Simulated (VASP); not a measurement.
Wanted: the native input for a VASP 6.6.1 run.

```yaml
Task: band structure
Functional: PBEsol
Potentials_or_basis: VASP PAW PBE potentials, release 64 (Te, Sn_d, Zr_sv)
Cutoff: 520 eV
k_mesh: 5 × 5 × 3
Occupations: fermi-dirac, width 0.05 eV
Spin: no spin polarisation
Further_INCAR_settings: ALGO = Normal; EDIFF = 1e-06; NBANDS = 41
```

Crystal: ZrSnTe.

```
Te Sn Zr
1.0
     4.09708    0.00000    0.00000
     0.00000    4.09708    0.00000
     0.00000    0.00000    8.78584
Te Sn Zr
2 2 2
Direct
  0.00000 0.50000 0.38059
  0.50000 0.00000 0.61941
  0.50000 0.50000 0.00000
  0.00000 0.00000 0.00000
  0.00000 0.50000 0.73643
  0.50000 0.00000 0.26357
```

The cell comes from a database or a generator and needn't be the stable form of this composition.

The input as run:

POSCAR

```
ZrSnTe
1.0
    4.0970792600      0.0000000000      0.0000000000
    0.0000000000      4.0970792600      0.0000000000
    0.0000000000      0.0000000000      8.7858365800
Te Sn Zr
2 2 2
Direct
    0.0000000000      0.5000000000      0.3805865400
    0.5000000000      0.0000000000      0.6194134600
    0.5000000000      0.5000000000      0.0000000000
    0.0000000000      0.0000000000      0.0000000000
    0.0000000000      0.5000000000      0.7364346300
    0.5000000000      0.0000000000      0.2635653700
```

INCAR.step1

```
SYSTEM = ZrSnTe
ALGO = Normal
EDIFF = 1E-6
ENCUT = 520
GGA = PS
ISIF = 2
ISMEAR = -1
LASPH = .TRUE.
LCHARG = .TRUE.
LMAXMIX = 4
LREAL = .FALSE.
LWAVE = .FALSE.
NBANDS = 41
NELM = 80
PREC = Accurate
SIGMA = 0.05
```

KPOINTS.step1

```
k-points
0
G
  5 5 3
  0 0 0
```

INCAR.step2

```
SYSTEM = ZrSnTe
ALGO = Normal
EDIFF = 1E-6
ENCUT = 520
GGA = PS
ICHARG = 11
ISIF = 2
ISMEAR = 0
LASPH = .TRUE.
LCHARG = .FALSE.
LMAXMIX = 4
LREAL = .FALSE.
LWAVE = .FALSE.
NBANDS = 41
NELM = 80
PREC = Accurate
SIGMA = 0.05
```

KPOINTS.step2

```
path GXMGZRAZ,XR,MA
10
line-mode
reciprocal
 0.0000000000  0.0000000000  0.0000000000  G
 0.0000000000  0.5000000000  0.0000000000  X

 0.0000000000  0.5000000000  0.0000000000  X
 0.5000000000  0.5000000000  0.0000000000  M

 0.5000000000  0.5000000000  0.0000000000  M
 0.0000000000  0.0000000000  0.0000000000  G

 0.0000000000  0.0000000000  0.0000000000  G
 0.0000000000  0.0000000000  0.5000000000  Z

 0.0000000000  0.0000000000  0.5000000000  Z
 0.0000000000  0.5000000000  0.5000000000  R

 0.0000000000  0.5000000000  0.5000000000  R
 0.5000000000  0.5000000000  0.5000000000  A

 0.5000000000  0.5000000000  0.5000000000  A
 0.0000000000  0.0000000000  0.5000000000  Z

 0.0000000000  0.5000000000  0.0000000000  X
 0.0000000000  0.5000000000  0.5000000000  R

 0.5000000000  0.5000000000  0.0000000000  M
 0.5000000000  0.5000000000  0.5000000000  A
```

Potentials or basis: VASP PAW PBE potentials, release 64 (Te, Sn_d, Zr_sv).

Command:

```console
$ cat potpaw_PBE.64/Te/POTCAR potpaw_PBE.64/Sn_d/POTCAR potpaw_PBE.64/Zr_sv/POTCAR > POTCAR
$ cp INCAR.step1 INCAR
$ cp KPOINTS.step1 KPOINTS
$ mpirun -np 1 vasp_std > vasp.out
$ cp INCAR.step2 INCAR
$ cp KPOINTS.step2 KPOINTS
$ mpirun -np 1 vasp_std > vasp.out
```

It gave:

```
Band gap along the path : none (metal or under the smearing width)
```

Caveat: the log is that of the step along the path at fixed density, whose energy, stress, charges and moments have no meaning; spin-orbit coupling is left out, which moves the levels of the heavy elements.

Wall time 5.1 min on 1 thread of Intel(R) Xeon(R) Platinum 8375C CPU @ 2.90GHz (Ice Lake), with other jobs on the host, peak memory 0.57 GiB.
